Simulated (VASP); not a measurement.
# LiRh (P-6m2) in VASP: further runs, part 2 of 2

VASP 6.6.1. Earlier steps stand in the parts before.

### 3 Single point, PBEsol (strain -0.080 along x and y, +0.080 along z, atoms carried along)

Contents of INCAR:

```
  PREC = Accurate
  ENCUT = 520
  EDIFF = 1E-6
  ISMEAR = 0
  SIGMA = 0.15
  LREAL = False
  LASPH = True
  NELM = 100
  ALGO = Fast
  ISIF = 2
  LWAVE = False
  LCHARG = False
  GGA = PS
  NBANDS = 16
```

Contents of KPOINTS:

```
regular mesh
0
Gamma
  21 21 12
```

Contents of POSCAR:

```
LiRh
1.0
    2.4401164234      0.0000000000      0.0000000000
   -1.2200582117      2.1132028108      0.0000000000
    0.0000000000      0.0000000000      4.6727327628
Li Rh
1 1
Direct
    0.0000000000      0.0000000000      0.5000000000
    0.6666666667      0.3333333333      0.0000000000
```

Potentials or basis: VASP PAW PBE potentials, release 64 (Li_sv, Rh_pv).

Launch:

```sh
$ cat potpaw_PBE.64/Li_sv/POTCAR potpaw_PBE.64/Rh_pv/POTCAR > POTCAR
$ mpirun -np 1 vasp_std > vasp.out
```

OUTCAR:

```text
PREC = Accurate
   ENCUT = 520
   EDIFF = 1E-6
   ISMEAR = 0
   LREAL = False
   LASPH = True
   NELM = 100
   ISIF = 2
   GGA = PS

 ion  position               nearest neighbor table
   1  0.000  0.000  0.500-   2 2.73   2 2.73   2 2.73   2 2.73   2 2.73   2 2.73
   2  0.667  0.333  0.000-   1 2.73   1 2.73   1 2.73   1 2.73   1 2.73   1 2.73

  LATTYP: Found a hexagonal cell.
 ALAT       =     2.4401164234
 C/A-ratio  =     1.9149630395

  Lattice vectors:

[... 644 lines left out ...]

------------------------ aborting loop because EDIFF is reached ----------------------------------------

  FORCE on cell =-STRESS in cart. coord.  units (eV):
  Direction    XX          YY          ZZ          XY          YZ          ZX
  --------------------------------------------------------------------------------------
  -------------------------------------------------------------------------------------
  Total        6.9116367      6.9116367     -2.0529214      0.0000000      0.0000000      0.0000000
  in kB      459.5881370    459.5881370   -136.5086680      0.0000000      0.0000000      0.0000000
  external PRESSURE =     260.8892020 kB  Pullay stress =       0.0000000 kB

 VOLUME and BASIS-vectors are now :
 -----------------------------------------------------------------------------
  energy-cutoff  :      520.00
  volume of cell :       24.09
      direct lattice vectors                 reciprocal lattice vectors
     2.440116423  0.000000000  0.000000000     0.409816511  0.236607673  0.000000000
    -1.220058212  2.113202811  0.000000000     0.000000000  0.473215346  0.000000000
     0.000000000  0.000000000  4.672732763     0.000000000  0.000000000  0.214007531

 POSITION                                       TOTAL-FORCE (eV/Angst)
 -----------------------------------------------------------------------------------
      0.00000      0.00000      2.33637         0.000000      0.000000      0.000000
      1.22006      0.70440      0.00000         0.000000      0.000000      0.000000
 -----------------------------------------------------------------------------------
    total drift:                               -0.000000      0.000000      0.000000

  FREE ENERGIE OF THE ION-ELECTRON SYSTEM (eV)
  ---------------------------------------------------
  free  energy   TOTEN  =        -9.8517232506 eV

  energy  without entropy=       -9.8403696897  energy(sigma->0) =       -9.84604647
```

OSZICAR:

```text
N       E                     dE             d eps       ncg     rms          rms(c)
DAV:   1     0.145432308766E+03    0.14543E+03   -0.10958E+04 10760   0.127E+03
DAV:   2    -0.563381252132E+01   -0.15107E+03   -0.14590E+03 12288   0.351E+02
DAV:   3    -0.105929046580E+02   -0.49591E+01   -0.48670E+01 18864   0.542E+01
DAV:   4    -0.106509082219E+02   -0.58004E-01   -0.57962E-01 11544   0.549E+00
DAV:   5    -0.106516467465E+02   -0.73852E-03   -0.73850E-03 14400   0.485E-01    0.136E+01
RMM:   6    -0.101164381940E+02    0.53521E+00   -0.21510E+00 12571   0.125E+01    0.469E+00
RMM:   7    -0.987492066354E+01    0.24152E+00   -0.17960E-01 11821   0.358E+00    0.312E+00
RMM:   8    -0.985462956019E+01    0.20291E-01   -0.19358E-02 13456   0.116E+00    0.574E-01
RMM:   9    -0.985136563178E+01    0.32639E-02   -0.65516E-03 14574   0.718E-01    0.139E-01
RMM:  10    -0.985158006499E+01   -0.21443E-03   -0.21378E-03 15175   0.401E-01    0.385E-02
RMM:  11    -0.985165303237E+01   -0.72967E-04   -0.84368E-04 16240   0.224E-01    0.310E-02
RMM:  12    -0.985169364682E+01   -0.40614E-04   -0.34816E-04 16268   0.128E-01    0.128E-02
RMM:  13    -0.985171260753E+01   -0.18961E-04   -0.12877E-04 16032   0.703E-02    0.659E-03
RMM:  14    -0.985171964358E+01   -0.70361E-05   -0.47419E-05 14844   0.417E-02    0.460E-03
RMM:  15    -0.985172169406E+01   -0.20505E-05   -0.19219E-05 13361   0.256E-02    0.263E-03
RMM:  16    -0.985172305320E+01   -0.13591E-05   -0.78829E-06 12450   0.156E-02    0.415E-03
RMM:  17    -0.985172325061E+01   -0.19742E-06   -0.32616E-06 11240   0.900E-03
   1 F= -.98517233E+01 E0= -.98460465E+01  d E =-.113536E-01
```

Run time: 1.9 min. Hardware: 1 thread of Intel Xeon Platinum 8259CL at 2.50GHz (Skylake/Cascade Lake), shared host; peak memory 0.23 GiB.

Results:

| Item | Value |
| --- | --- |
| Free energy | -9.8517 eV |
| Band gap on the k mesh | none (metal or under the smearing width) |

Caveat: the cutoff is under 1.25 times the usual one of these potentials, so pressure, stress and relaxed cells hold a basis-set (Pulay) error; the PAW data sets were made with another functional, which shifts forces and pressure a little.

### 4 Single point, PBEsol (strain -0.080 along x and y, +0.000 along z, atoms carried along)

Contents of INCAR:

```
PREC     = Accurate       # precision mode
ENCUT    = 520            # plane-wave cutoff, eV
EDIFF    = 1E-6           # SCF threshold, eV
ISMEAR   = 0              # smearing method
SIGMA    = 0.15           # smearing width, eV
LREAL    = False          # projectors in reciprocal space
LASPH    = True           # aspherical terms in the spheres
NELM     = 100            # most SCF steps
ALGO     = Fast           # electronic algorithm
ISIF     = 2              # what is computed and relaxed
LWAVE    = False          # write WAVECAR
LCHARG   = True           # write CHGCAR
GGA      = PS             # functional
LELF     = True           # ELF
LVHAR    = True         
NBANDS   = 16             # bands
```

Contents of KPOINTS:

```
Automatic mesh
0
Gamma
  21 21 12
```

POSCAR: that of step 3 with these lines changed.

```diff
@@ -4,3 +4,3 @@
    -1.2200582117      2.1132028108      0.0000000000
-    0.0000000000      0.0000000000      4.6727327628
+    0.0000000000      0.0000000000      4.3266044100
 Li Rh
```

Potentials or basis: VASP PAW PBE potentials, release 64 (Li_sv, Rh_pv).

Launch:

```sh
$ cat potpaw_PBE.64/Li_sv/POTCAR potpaw_PBE.64/Rh_pv/POTCAR > POTCAR
$ mpirun -np 1 vasp_std > vasp.out
```

OUTCAR:

```text
PREC = Accurate
   ENCUT = 520
   EDIFF = 1E-6
   ISMEAR = 0
   LREAL = False
   LASPH = True
   NELM = 100
   ISIF = 2
   GGA = PS

 ion  position               nearest neighbor table
   1  0.000  0.000  0.500-   2 2.58   2 2.58   2 2.58   2 2.58   2 2.58   2 2.58
   2  0.667  0.333  0.000-   1 2.58   1 2.58   1 2.58   1 2.58   1 2.58   1 2.58

  LATTYP: Found a hexagonal cell.
 ALAT       =     2.4401164234
 C/A-ratio  =     1.7731139254

  Lattice vectors:

 A1 = (   2.4401164234,   0.0000000000,   0.0000000000)
 A2 = (  -1.2200582117,   2.1132028108,   0.0000000000)
 A3 = (   0.0000000000,   0.0000000000,   4.3266044100)

Analysis of symmetry for initial positions (statically):
=====================================================================
 Subroutine PRICEL returns:
 Original cell was already a primitive cell.

 Routine SETGRP: Setting up the symmetry group for a
 hexagonal supercell.

 Subroutine GETGRP returns: Found 12 space group operations
 (whereof 12 operations were pure point group operations)
 out of a pool of 24 trial point group operations.

The static configuration has the point symmetry D_3h.

Analysis of symmetry for dynamics (positions and initial velocities):
=====================================================================
 Subroutine PRICEL returns:
 Original cell was already a primitive cell.

 Routine SETGRP: Setting up the symmetry group for a
 hexagonal supercell.

 Subroutine GETGRP returns: Found 12 space group operations
 (whereof 12 operations were pure point group operations)
 out of a pool of 24 trial point group operations.

The dynamic configuration has the point symmetry D_3h.

 Subroutine INISYM returns: Found 12 space group operations
 (whereof 12 operations are pure point group operations),
 and found     1 'primitive' translations

----------------------------------------------------------------------------------------

                                     Primitive cell

  volume of cell :      22.3100

  direct lattice vectors                    reciprocal lattice vectors
     2.440116423  0.000000000  0.000000000     0.409816511  0.236607673  0.000000000
    -1.220058212  2.113202811  0.000000000     0.000000000  0.473215346  0.000000000
     0.000000000  0.000000000  4.326604410     0.000000000  0.000000000  0.231128133

  length of vectors
     2.440116423  2.440116423  4.326604410     0.473215346  0.473215346  0.231128133

  position of ions in fractional coordinates (direct lattice)
     0.000000000  0.000000000  0.500000000
     0.666666667  0.333333333  0.000000000

  ion indices of the primitive-cell ions
   primitive index   ion index
                 1           1
                 2           2

----------------------------------------------------------------------------------------

 KPOINTS: Automatic mesh

Automatic generation of k-mesh.
 Grid dimensions read from file:
 generate k-points for:   21   21   12

 Generating k-lattice:

  Cartesian coordinates                     Fractional coordinates (reciprocal lattice)
     0.019515072  0.011267032  0.000000000     0.047619048  0.000000000  0.000000000
     0.000000000  0.022534064  0.000000000     0.000000000  0.047619048  0.000000000
     0.000000000  0.000000000  0.019260678     0.000000000  0.000000000  0.083333333

  Length of vectors
     0.022534064  0.022534064  0.019260678

  Shift w.r.t. Gamma in fractional coordinates (k-lattice)
     0.000000000  0.000000000  0.000000000

 Subroutine IBZKPT returns following result:
 ===========================================

 Found    336 irreducible k-points:

 Following reciprocal coordinates:
            Coordinates               Weight
  0.000000  0.000000  0.000000      1.000000
  0.047619  0.000000  0.000000      6.000000
  0.095238  0.000000  0.000000      6.000000
  0.142857  0.000000  0.000000      6.000000
  0.190476  0.000000  0.000000      6.000000
  0.238095 -0.000000  0.000000      6.000000
[... 16 lines left out ...]
  0.142857  0.095238  0.000000     12.000000
  0.190476  0.095238  0.000000     12.000000
 [... further k-points ...]
   k-points           NKPTS =    336   k-points in BZ     NKDIM =    336   number of bands    NBANDS=     16
   number of dos      NEDOS =    301   number of ions     NIONS =      2
   total plane-waves  NPLWV =  10368
   dimension x,y,z NGX =    18 NGY =   18 NGZ =   32
   dimension x,y,z NGXF=    36 NGYF=   36 NGZF=   64
   ions per type =               1   1
   NGX,Y,Z   is equivalent  to a cutoff of  12.26, 12.26, 12.30 a.u.
   NGXF,Y,Z  is equivalent  to a cutoff of  24.53, 24.53, 24.59 a.u.
 SYSTEM =  unknown system
   PREC   = accura    normal or accurate (medium, high low for compatibility)
   ISTART =      0    job   : 0-new  1-cont  2-samecut
   ICHARG =      2    charge: 1-file 2-atom 10-const
   ISPIN  =      1    spin polarized calculation?
   LNONCOLLINEAR =      F non collinear calculations
   LSORBIT =      F    spin-orbit coupling
   LASPH  =      T    aspherical Exc in radial PAW
   ENCUT  =  520.0 eV  38.22 Ry    6.18 a.u.   4.54  4.54  8.04*2*pi/ulx,y,z
   NELM   =    100;   NELMIN=  2; NELMDL= -5     # of ELM steps
   EDIFF  = 0.1E-05   stopping-criterion for ELM
   LREAL  =      F    real-space projection
   EDIFFG = 0.1E-04   stopping-criterion for IOM
   NSW    =      0    number of steps for IOM
   IBRION =     -1    ionic relax: 0-MD 1-quasi-New 2-CG
   NFREE  =      0    steps in history (QN), initial steepest desc. (CG)
   ISIF   =      2    stress and relaxation
   ISYM   =      2    0-nonsym 1-usesym 2-fastsym
   POTIM  = 0.5000    time-step for ionic-motion
   TEBEG  =    0.0;   TEEND  =   0.0 temperature during run
   PSTRESS=    0.0 pullay stress
   NELECT =      18.0000    total number of electrons
   NUPDOWN=      -1.0000    fix difference up-down
   EMIN   =  10.00;   EMAX   =-10.00  energy-range for DOS
   EFERMI =   0.00;   METHOD = LEGACY
   ISMEAR =     0;   SIGMA  =   0.15  broadening in eV -4-tet -1-fermi 0-gaus
   EFERMI_NEDOS =   21; number of points for ismear=-14 and -15
   IALGO  =     68    algorithm
   IMIX   =      4    mixing-type and parameters
     AMIX     =   0.40;   BMIX     =  1.00
     AMIX_MAG =   1.60;   BMIX_MAG =  1.00
  volume/ion in A,a.u.               =      11.15        75.28
  Fermi-wavevector in a.u.,A,eV,Ry     =   1.524051  2.880038 31.602660  2.322730
  Thomas-Fermi vector in A             =   2.632410
   LORBIT       =      0    0 simple, 1 ext, 2 COOP (PROOUT), +10 PAW based schemes
   GGA     = PS    functional components
   LHFCALC =     F    Hartree Fock is set to
   AEXX    =    0.0000 exact exchange contribution
   IVDW    =     0    specifies the selected vdW correction
   LEPSILON=     F    determine dielectric tensor
   LRPA    =     F    only Hartree local field effects (RPA)
 non-spin polarized calculation
 RMM-DIIS sequential band-by-band and
 Gauss-broadening in eV      SIGMA  =   0.15
  energy-cutoff  :      520.00
  volume of cell :       22.31
 maximum number of plane-waves:       616
   NGX =  9   NGY =  9   NGZ = 17

 number of electron      18.0000001 magnetization

 Free energy of the ion-electron system (eV)
  ---------------------------------------------------
  ext. energy  EPLUGINS =         0.00000000
  ---------------------------------------------------
  free energy    TOTEN  =        -9.90715125 eV

  energy without entropy =       -9.89676847  energy(sigma->0) =       -9.90195986

 E-fermi :   8.8900     XC(G=0): -12.2463

 val. band max:        8.8585000006   @ k =   0.3810   0.0952   0.3333
 cond. band min:       8.9265680119   @ k =   0.3810   0.0952   0.4167
 fundamental gap:      0.0680680113
 Fermi energy:         8.8900045543

 k-point     1 :       0.0000    0.0000    0.0000
  band No.  band energies     occupation
      1     -37.4371      2.00000
      2     -37.0072      2.00000
      3     -37.0072      2.00000
      4     -36.2122      2.00000
      5       1.7171      2.00000
      6       3.9419      2.00000
[... 8 lines left out ...]
     15      29.9106      0.00000
     16      29.9106      0.00000
[... 419 lines left out ...]
 k-point    24 :       0.1905    0.0952    0.0000
  band No.  band energies     occupation
      1     -37.7310      2.00000
      2     -37.3233      2.00000
      3     -37.2127      2.00000
      4     -36.1380      2.00000
      5       3.6481      2.00000
      6       4.7369      2.00000
[... 8 lines left out ...]
     15      27.4599      0.00000
     16      31.0387      0.00000

 [... further k-points ...]

------------------------ aborting loop because EDIFF is reached ----------------------------------------

  FORCE on cell =-STRESS in cart. coord.  units (eV):
  Direction    XX          YY          ZZ          XY          YZ          ZX
  --------------------------------------------------------------------------------------
  -------------------------------------------------------------------------------------
  Total        7.0896772      7.0896772      0.6293130      0.0000000     -0.0000000      0.0000000
  in kB      509.1410653    509.1410653     45.1937497      0.0000000     -0.0000000      0.0000000
  external PRESSURE =     354.4919601 kB  Pullay stress =       0.0000000 kB

 VOLUME and BASIS-vectors are now :
 -----------------------------------------------------------------------------
  energy-cutoff  :      520.00
  volume of cell :       22.31
      direct lattice vectors                 reciprocal lattice vectors
     2.440116423  0.000000000  0.000000000     0.409816511  0.236607673  0.000000000
    -1.220058212  2.113202811  0.000000000     0.000000000  0.473215346  0.000000000
     0.000000000  0.000000000  4.326604410     0.000000000  0.000000000  0.231128133

 POSITION                                       TOTAL-FORCE (eV/Angst)
 -----------------------------------------------------------------------------------
      0.00000      0.00000      2.16330        -0.000000      0.000000      0.000000
      1.22006      0.70440      0.00000         0.000000      0.000000      0.000000
 -----------------------------------------------------------------------------------
    total drift:                               -0.000000      0.000000      0.000000

  FREE ENERGIE OF THE ION-ELECTRON SYSTEM (eV)
  ---------------------------------------------------
  free  energy   TOTEN  =        -9.9071512515 eV

  energy  without entropy=       -9.8967684673  energy(sigma->0) =       -9.90195986
```

Run time: 98 s. Hardware: 1 thread of Intel Xeon Platinum 8259CL at 2.50GHz (Skylake/Cascade Lake), shared host; peak memory 0.22 GiB.

What came out:

| Property | Result |
| --- | --- |
| Free energy | -9.9072 eV |
| Band gap on the k mesh | none (metal or under the smearing width) |

Caveat: the cutoff is under 1.25 times the usual one of these potentials, so pressure, stress and relaxed cells hold a basis-set (Pulay) error; the PAW data sets were made with another functional, which shifts forces and pressure a little.

### 5 The runs side by side

| cell | gap on the mesh (eV) |
| --- | --- |
| strain -0.080 along x and y, -0.040 along z, atoms carried along | none |
| strain -0.080 along x and y, +0.080 along z, atoms carried along | none |
| strain -0.080 along x and y, +0.000 along z, atoms carried along | none |

Alike in all rows: task single point; level PBEsol; potentials or basis VASP PAW PBE potentials, release 64 (Li_sv, Rh_pv); no spin polarisation; k mesh 21 × 21 × 12; cutoff (eV) 520; smearing gaussian 0.15 eV.

Caveats: the cutoff is under 1.25 times the usual one of these potentials, so pressure, stress and relaxed cells hold a basis-set (Pulay) error; the PAW data sets were made with another functional, which shifts forces and pressure a little.

Total energies depend on the potentials used, so only differences within one code and one set of settings carry meaning.
